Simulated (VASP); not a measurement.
# In14Ga (a cell with a defect) in VASP: a series of runs, part 2 of 2

VASP 6.6.1. The steps go on from the part before.

## Step 4: Single point, PBEsol

Input file INCAR:

```
ALGO     = Normal         # electronic algorithm
EDIFF    = 1E-6           # SCF threshold, eV
ENCUT    = 520            # plane-wave cutoff, eV
GGA      = PS             # functional
ISIF     = 2              # what is computed and relaxed
ISMEAR   = 0              # smearing method
LASPH    = T              # aspherical terms in the spheres
LCHARG   = F              # write CHGCAR
LREAL    = Auto         
LWAVE    = F              # write WAVECAR
NBANDS   = 110            # bands
NELM     = 60             # most SCF steps
PREC     = Accurate       # precision mode
SIGMA    = 0.1            # smearing width, eV
```

Input file KPOINTS:

```
k-points
0
Gamma
  3 3 3
```

Input file POSCAR:

```
In14Ga
1.0
    7.4517846848      0.0000000000      0.0000000000
    0.0000000000      7.4517846848      0.0000000000
    0.0000000000      0.0000000000      7.4517846848
Ga In
1 14
Direct
    0.0912596148      0.0912596148      0.0912596148
    0.4919962338      0.0099855274      0.0099855274
    0.0099855274      0.4919962338      0.0099855274
    0.0099855274      0.0099855274      0.4919962338
    0.4894764347      0.4894764347      0.0011425451
    0.4894764347      0.0011425451      0.4894764347
    0.7489546781      0.2416080276      0.2416080276
    0.0011425451      0.4894764347      0.4894764347
    0.2416080276      0.7489546781      0.2416080276
    0.2416080276      0.2416080276      0.7489546781
    0.4961569820      0.4961569820      0.4961569820
    0.7636711527      0.7636711527      0.2311302692
    0.7636711527      0.2311302692      0.7636711527
    0.2311302692      0.7636711527      0.7636711527
    0.7632107261      0.7632107261      0.7632107261
```

Potentials or basis: VASP PAW PBE potentials, release 64 (Ga_d, In_d).

Launch:

```sh
$ cat potpaw_PBE.64/Ga_d/POTCAR potpaw_PBE.64/In_d/POTCAR > POTCAR
$ mpirun -np 1 vasp_std > vasp.out
```

OUTCAR:

```text
EDIFF = 1E-6
   ENCUT = 520
   GGA = PS
   ISIF = 2
   ISMEAR = 0
   LASPH = T
   LREAL = Auto
   NELM = 60
   PREC = Accurate

 ion  position               nearest neighbor table
   1  0.091  0.091  0.091-   7 3.00   9 3.00  10 3.00   2 3.11   3 3.11   4 3.11
   2  0.492  0.010  0.010-   7 3.10   1 3.11  12 3.19  13 3.19   9 3.20  10 3.20  14 3.24  15 3.29
                             6 3.57   5 3.57   6 3.88   5 3.88
   3  0.010  0.492  0.010-   9 3.10   1 3.11  12 3.19  14 3.19   7 3.20  10 3.20  13 3.24  15 3.29
                             5 3.57   8 3.57   8 3.88   5 3.88
   4  0.010  0.010  0.492-  10 3.10   1 3.11  13 3.19  14 3.19   9 3.20   7 3.20  12 3.24  15 3.29
                             6 3.57   8 3.57   8 3.88   6 3.88
   5  0.489  0.489  0.001-  10 3.22   9 3.22   7 3.22  13 3.32  14 3.32  12 3.36  15 3.39   3 3.57
                             2 3.57  11 3.69  11 3.76   2 3.88   3 3.88
   6  0.489  0.001  0.489-   9 3.22  10 3.22   7 3.22  12 3.32  14 3.32  13 3.36  15 3.39   4 3.57
                             2 3.57  11 3.69  11 3.76   2 3.88   4 3.88
   7  0.749  0.242  0.242-   1 3.00   2 3.10   3 3.20   4 3.20   8 3.22   5 3.22   6 3.22  11 3.28
                            12 3.56  13 3.56  12 3.89  13 3.89
   8  0.001  0.489  0.489-   7 3.22  10 3.22   9 3.22  12 3.32  13 3.32  14 3.36  15 3.39   4 3.57
                             3 3.57  11 3.69  11 3.76   3 3.88   4 3.88
[... 890 lines left out ...]
  -------------------------------------------------------------------------------------
  Total       -3.9716373     -3.9716373     -3.9716373     -0.3935411     -0.3935411     -0.3935411
  in kB      -15.3779791    -15.3779791    -15.3779791     -1.5237712     -1.5237712     -1.5237712
  external PRESSURE =     -15.3779791 kB  Pullay stress =       0.0000000 kB

 VOLUME and BASIS-vectors are now :
 -----------------------------------------------------------------------------
  energy-cutoff  :      520.00
  volume of cell :      413.79
      direct lattice vectors                 reciprocal lattice vectors
     7.451784685  0.000000000  0.000000000     0.134196041  0.000000000  0.000000000
     0.000000000  7.451784685  0.000000000     0.000000000  0.134196041  0.000000000
     0.000000000  0.000000000  7.451784685     0.000000000  0.000000000  0.134196041

 POSITION                                       TOTAL-FORCE (eV/Angst)
 -----------------------------------------------------------------------------------
      0.68005      0.68005      0.68005        -0.101998     -0.101998     -0.101998
      3.66625      0.07441      0.07441         0.003289      0.003393      0.003393
      0.07441      3.66625      0.07441         0.003393      0.003289      0.003393
      0.07441      0.07441      3.66625         0.003393      0.003393      0.003289
      3.64747      3.64747      0.00851         0.022936      0.022936     -0.024144
      3.64747      0.00851      3.64747         0.022936     -0.024144      0.022936
      5.58105      1.80041      1.80041        -0.003046      0.027415      0.027415
      0.00851      3.64747      3.64747        -0.024144      0.022936      0.022936
      1.80041      5.58105      1.80041         0.027415     -0.003046      0.027415
      1.80041      1.80041      5.58105         0.027415      0.027415     -0.003046
      3.69725      3.69725      3.69725         0.008061      0.008061      0.008061
      5.69071      5.69071      1.72233         0.008969      0.008969     -0.025277
      5.69071      1.72233      5.69071         0.008969     -0.025277      0.008969
      1.72233      5.69071      5.69071        -0.025277      0.008969      0.008969
      5.68728      5.68728      5.68728         0.017688      0.017688      0.017688
 -----------------------------------------------------------------------------------
    total drift:                               -0.036261     -0.036261     -0.036255

  FREE ENERGIE OF THE ION-ELECTRON SYSTEM (eV)
  ---------------------------------------------------
  free  energy   TOTEN  =       -44.0049979637 eV

  energy  without entropy=      -43.9581700880  energy(sigma->0) =      -43.98158403
```

OSZICAR:

```text
N       E                     dE             d eps       ncg     rms          rms(c)
DAV:   1     0.236236049647E+04    0.23624E+04   -0.89189E+04  1320   0.248E+03
DAV:   2     0.355797967823E+03   -0.20066E+04   -0.19865E+04  1320   0.681E+02
DAV:   3    -0.946262628061E+01   -0.36526E+03   -0.35532E+03  1328   0.274E+02
DAV:   4    -0.428776399605E+02   -0.33415E+02   -0.32064E+02  1512   0.815E+01
DAV:   5    -0.445056628790E+02   -0.16280E+01   -0.16079E+01  1744   0.164E+01    0.117E+01
DAV:   6    -0.440934102506E+02    0.41225E+00   -0.22015E+00  1672   0.874E+00    0.294E+00
DAV:   7    -0.440219434874E+02    0.71467E-01   -0.32879E-01  1488   0.401E+00    0.142E+00
DAV:   8    -0.440048975955E+02    0.17046E-01   -0.48819E-02  1864   0.229E+00    0.532E-01
DAV:   9    -0.440049248414E+02   -0.27246E-04   -0.12189E-02  2120   0.108E+00    0.238E-01
DAV:  10    -0.440050010505E+02   -0.76209E-04   -0.15437E-03  1664   0.282E-01    0.668E-02
DAV:  11    -0.440050024069E+02   -0.13565E-05   -0.18639E-04  1632   0.123E-01    0.218E-02
DAV:  12    -0.440049971834E+02    0.52235E-05   -0.22448E-05  1744   0.799E-02    0.780E-03
DAV:  13    -0.440049974839E+02   -0.30044E-06   -0.11267E-05  1776   0.198E-02    0.306E-03
DAV:  14    -0.440049979637E+02   -0.47977E-06   -0.17656E-06   792   0.188E-02
   1 F= -.44004998E+02 E0= -.43981584E+02  d E =-.468279E-01
```

Run time: 13 min. Hardware: 1 thread of Intel Xeon 8259CL, shared host; peak memory 0.47 GiB.

What came out:

| Item | Value |
| --- | --- |
| Free energy | -44.0050 eV |
| Pressure | -1.5 GPa |
| Largest force | 0.177 eV/Å |
| Band gap on the k mesh | zero (an odd number of electrons rules out a gap without spin polarisation) |

Forces on the atoms (eV/Å):
```
Ga  -0.102 -0.102 -0.102
In   0.003  0.003  0.003
In   0.003  0.003  0.003
In   0.003  0.003  0.003
In   0.023  0.023 -0.024
In   0.023 -0.024  0.023
In  -0.003  0.027  0.027
In  -0.024  0.023  0.023
In   0.027 -0.003  0.027
In   0.027  0.027 -0.003
In   0.008  0.008  0.008
In   0.009  0.009 -0.025
In   0.009 -0.025  0.009
In  -0.025  0.009  0.009
In   0.018  0.018  0.018
```

Caveat: the PAW data sets were made with another functional, which shifts forces and pressure a little; spin-orbit coupling is left out, which moves the levels of the heavy elements.

## Step 5: Single point, PBEsol

Input file INCAR:

```
PREC = Accurate
ENCUT = 520
EDIFF = 1E-6
ISMEAR = 0
SIGMA = 0.1
LREAL = Auto
LASPH = True
NELM = 100
ALGO = Normal
ISIF = 2
LWAVE = False
LCHARG = True
GGA = PS
LELF = True
LVHAR = True
NBANDS = 110
```

Input file KPOINTS:

```
regular mesh
0
Gamma
  3 3 3
```

Input file POSCAR:

```
In14Ga
1.0
    7.4517846848      0.0000000000      0.0000000000
    0.0000000000      7.4517846848      0.0000000000
    0.0000000000      0.0000000000      7.4517846848
Ga In
1 14
Direct
    0.1586909781      0.1586909781      0.1586909781
    0.5010445360      0.0083959753      0.0083959753
    0.0083959753      0.5010445360      0.0083959753
    0.0083959753      0.0083959753      0.5010445360
    0.4863339661      0.4863339661      0.0188557515
    0.4863339661      0.0188557515      0.4863339661
    0.7579933182      0.2400212936      0.2400212936
    0.0188557515      0.4863339661      0.4863339661
    0.2400212936      0.7579933182      0.2400212936
    0.2400212936      0.2400212936      0.7579933182
    0.4867985528      0.4867985528      0.4867985528
    0.7605353938      0.7605353938      0.2488508563
    0.7605353938      0.2488508563      0.7605353938
    0.2488508563      0.7605353938      0.7605353938
    0.7538595434      0.7538595434      0.7538595434
```

Launch:

```sh
$ cat potpaw_PBE.64/Ga_d/POTCAR potpaw_PBE.64/In_d/POTCAR > POTCAR
$ mpirun -np 1 vasp_std > vasp.out
```

Wall time 10 min (1 thread of Intel Xeon 8259CL, shared host); peak memory 0.47 GiB.

It converged, with:

* Free energy: -44.0049 eV
* Pressure: -1.5 GPa
* Largest force: 0.178 eV/Å
* Band gap on the k mesh: zero (an odd number of electrons rules out a gap without spin polarisation)

Forces in eV/Å, atoms in the order of the input:
```
Ga   0.103  0.103  0.103
In   0.004 -0.027 -0.027
In  -0.027  0.004 -0.027
In  -0.027 -0.027  0.004
In  -0.010 -0.010  0.024
In  -0.010  0.024 -0.010
In  -0.002 -0.003 -0.003
In   0.024 -0.010 -0.010
In  -0.003 -0.002 -0.003
In  -0.003 -0.003 -0.002
In  -0.018 -0.018 -0.018
In  -0.023 -0.023  0.025
In  -0.023  0.025 -0.023
In   0.025 -0.023 -0.023
In  -0.008 -0.008 -0.008
```

Stress tensor (GPa, compression positive):
```
-1.53 -0.15 -0.15
-0.15 -1.53 -0.15
-0.15 -0.15 -1.53
```

Levels at points of the mesh, in eV from the Fermi level:
```
           k point  band 95  band 96  band 97  band 98  band 99  band 100  band 101  band 102
(0.00, 0.00, 0.00)    -1.61    -0.83     0.32     0.32     0.50      0.56      0.56      0.64
```

Caveat: the PAW data sets were made with another functional, which shifts forces and pressure a little; spin-orbit coupling is left out, which moves the levels of the heavy elements.

## Step 6: Single point, PBEsol

Input file INCAR:

```
  ALGO = Normal
  EDIFF = 1E-6
  ENCUT = 520
  GGA = PS
  ISIF = 2
  ISMEAR = 0
  LASPH = T
  LCHARG = F
  LREAL = Auto
  LWAVE = F
  NBANDS = 110
  NELM = 60
  PREC = Accurate
  SIGMA = 0.1
```

Input file KPOINTS:

```
k-points
0
Gamma
  3 3 3
```

Input file POSCAR:

```
In14Ga
1.0
    7.4517846848      0.0000000000      0.0000000000
    0.0000000000      7.4517846848      0.0000000000
    0.0000000000      0.0000000000      7.4517846848
Ga In
1 14
Direct
    0.1918702781      0.1918702781      0.1918702781
    0.5045783204      0.0062389081      0.0062389081
    0.0062389081      0.5045783204      0.0062389081
    0.0062389081      0.0062389081      0.5045784546
    0.4848916270      0.4848916270      0.0285500734
    0.4848916270      0.0285500734      0.4848916270
    0.7680611078      0.2383278738      0.2383278738
    0.0285500734      0.4848916270      0.4848916270
    0.2383278738      0.7680611078      0.2383278738
    0.2383278738      0.2383278738      0.7680611078
    0.4847338125      0.4847338125      0.4847338125
    0.7582541953      0.7582541953      0.2552085279
    0.7582541953      0.2552085279      0.7582541953
    0.2552085279      0.7582541953      0.7582540611
    0.7499061280      0.7499061280      0.7499061280
```

Potentials or basis: VASP PAW PBE potentials, release 64 (Ga_d, In_d).

Launch:

```sh
$ cat potpaw_PBE.64/Ga_d/POTCAR potpaw_PBE.64/In_d/POTCAR > POTCAR
$ mpirun -np 1 vasp_std > vasp.out
```

Wall time 12 min (1 thread of Intel Xeon 8259CL, shared host); peak memory 0.47 GiB.

It converged, with:

* Free energy: -44.1022 eV
* Pressure: -1.7 GPa
* Largest force: 0.154 eV/Å
* Band gap on the k mesh: zero (an odd number of electrons rules out a gap without spin polarisation)

Forces on the atoms (eV/Å):
```
Ga   0.089  0.089  0.089
In   0.016 -0.021 -0.021
In  -0.021  0.016 -0.021
In  -0.021 -0.021  0.016
In   0.005  0.005  0.015
In   0.005  0.015  0.005
In   0.005 -0.007 -0.007
In   0.015  0.005  0.005
In  -0.007  0.005 -0.007
In  -0.007 -0.007  0.005
In  -0.006 -0.006 -0.006
In  -0.033 -0.033  0.004
In  -0.033  0.004 -0.033
In   0.004 -0.033 -0.033
In  -0.013 -0.013 -0.013
```

Stress tensor (GPa, compression positive):
```
-1.71 -0.06 -0.06
-0.06 -1.71 -0.06
-0.06 -0.06 -1.71
```

Levels at points of the mesh, in eV from the Fermi level:
```
           k point  band 95  band 96  band 97  band 98  band 99  band 100
(0.00, 0.00, 0.00)    -1.91    -0.48     0.37     0.37     0.46      0.59
```

Caveat: the PAW data sets were made with another functional, which shifts forces and pressure a little; spin-orbit coupling is left out, which moves the levels of the heavy elements.

## Step 7: Summary

| cell | gap on the mesh (eV) | pressure (GPa) | largest force (eV/Å) |
| --- | --- | --- | --- |
| as given, atomic positions A | none | -1.8 | 0.06 |
| as given, atomic positions B | none | -1.7 | 0.15 |
| as given, atomic positions C | none | -1.5 | 0.18 |
| as given, atomic positions D | none | -1.5 | 0.18 |
| as given, atomic positions E | none | -1.7 | 0.15 |

Alike in all rows: task single point; level PBEsol; potentials or basis VASP PAW PBE potentials, release 64 (Ga_d, In_d); no spin polarisation; k mesh 3 × 3 × 3; cutoff (eV) 520; smearing gaussian 0.1 eV.

Caveats: the PAW data sets were made with another functional, which shifts forces and pressure a little; spin-orbit coupling is left out, which moves the levels of the heavy elements.

Total energies depend on the potentials used, so only differences within one code and one set of settings carry meaning.
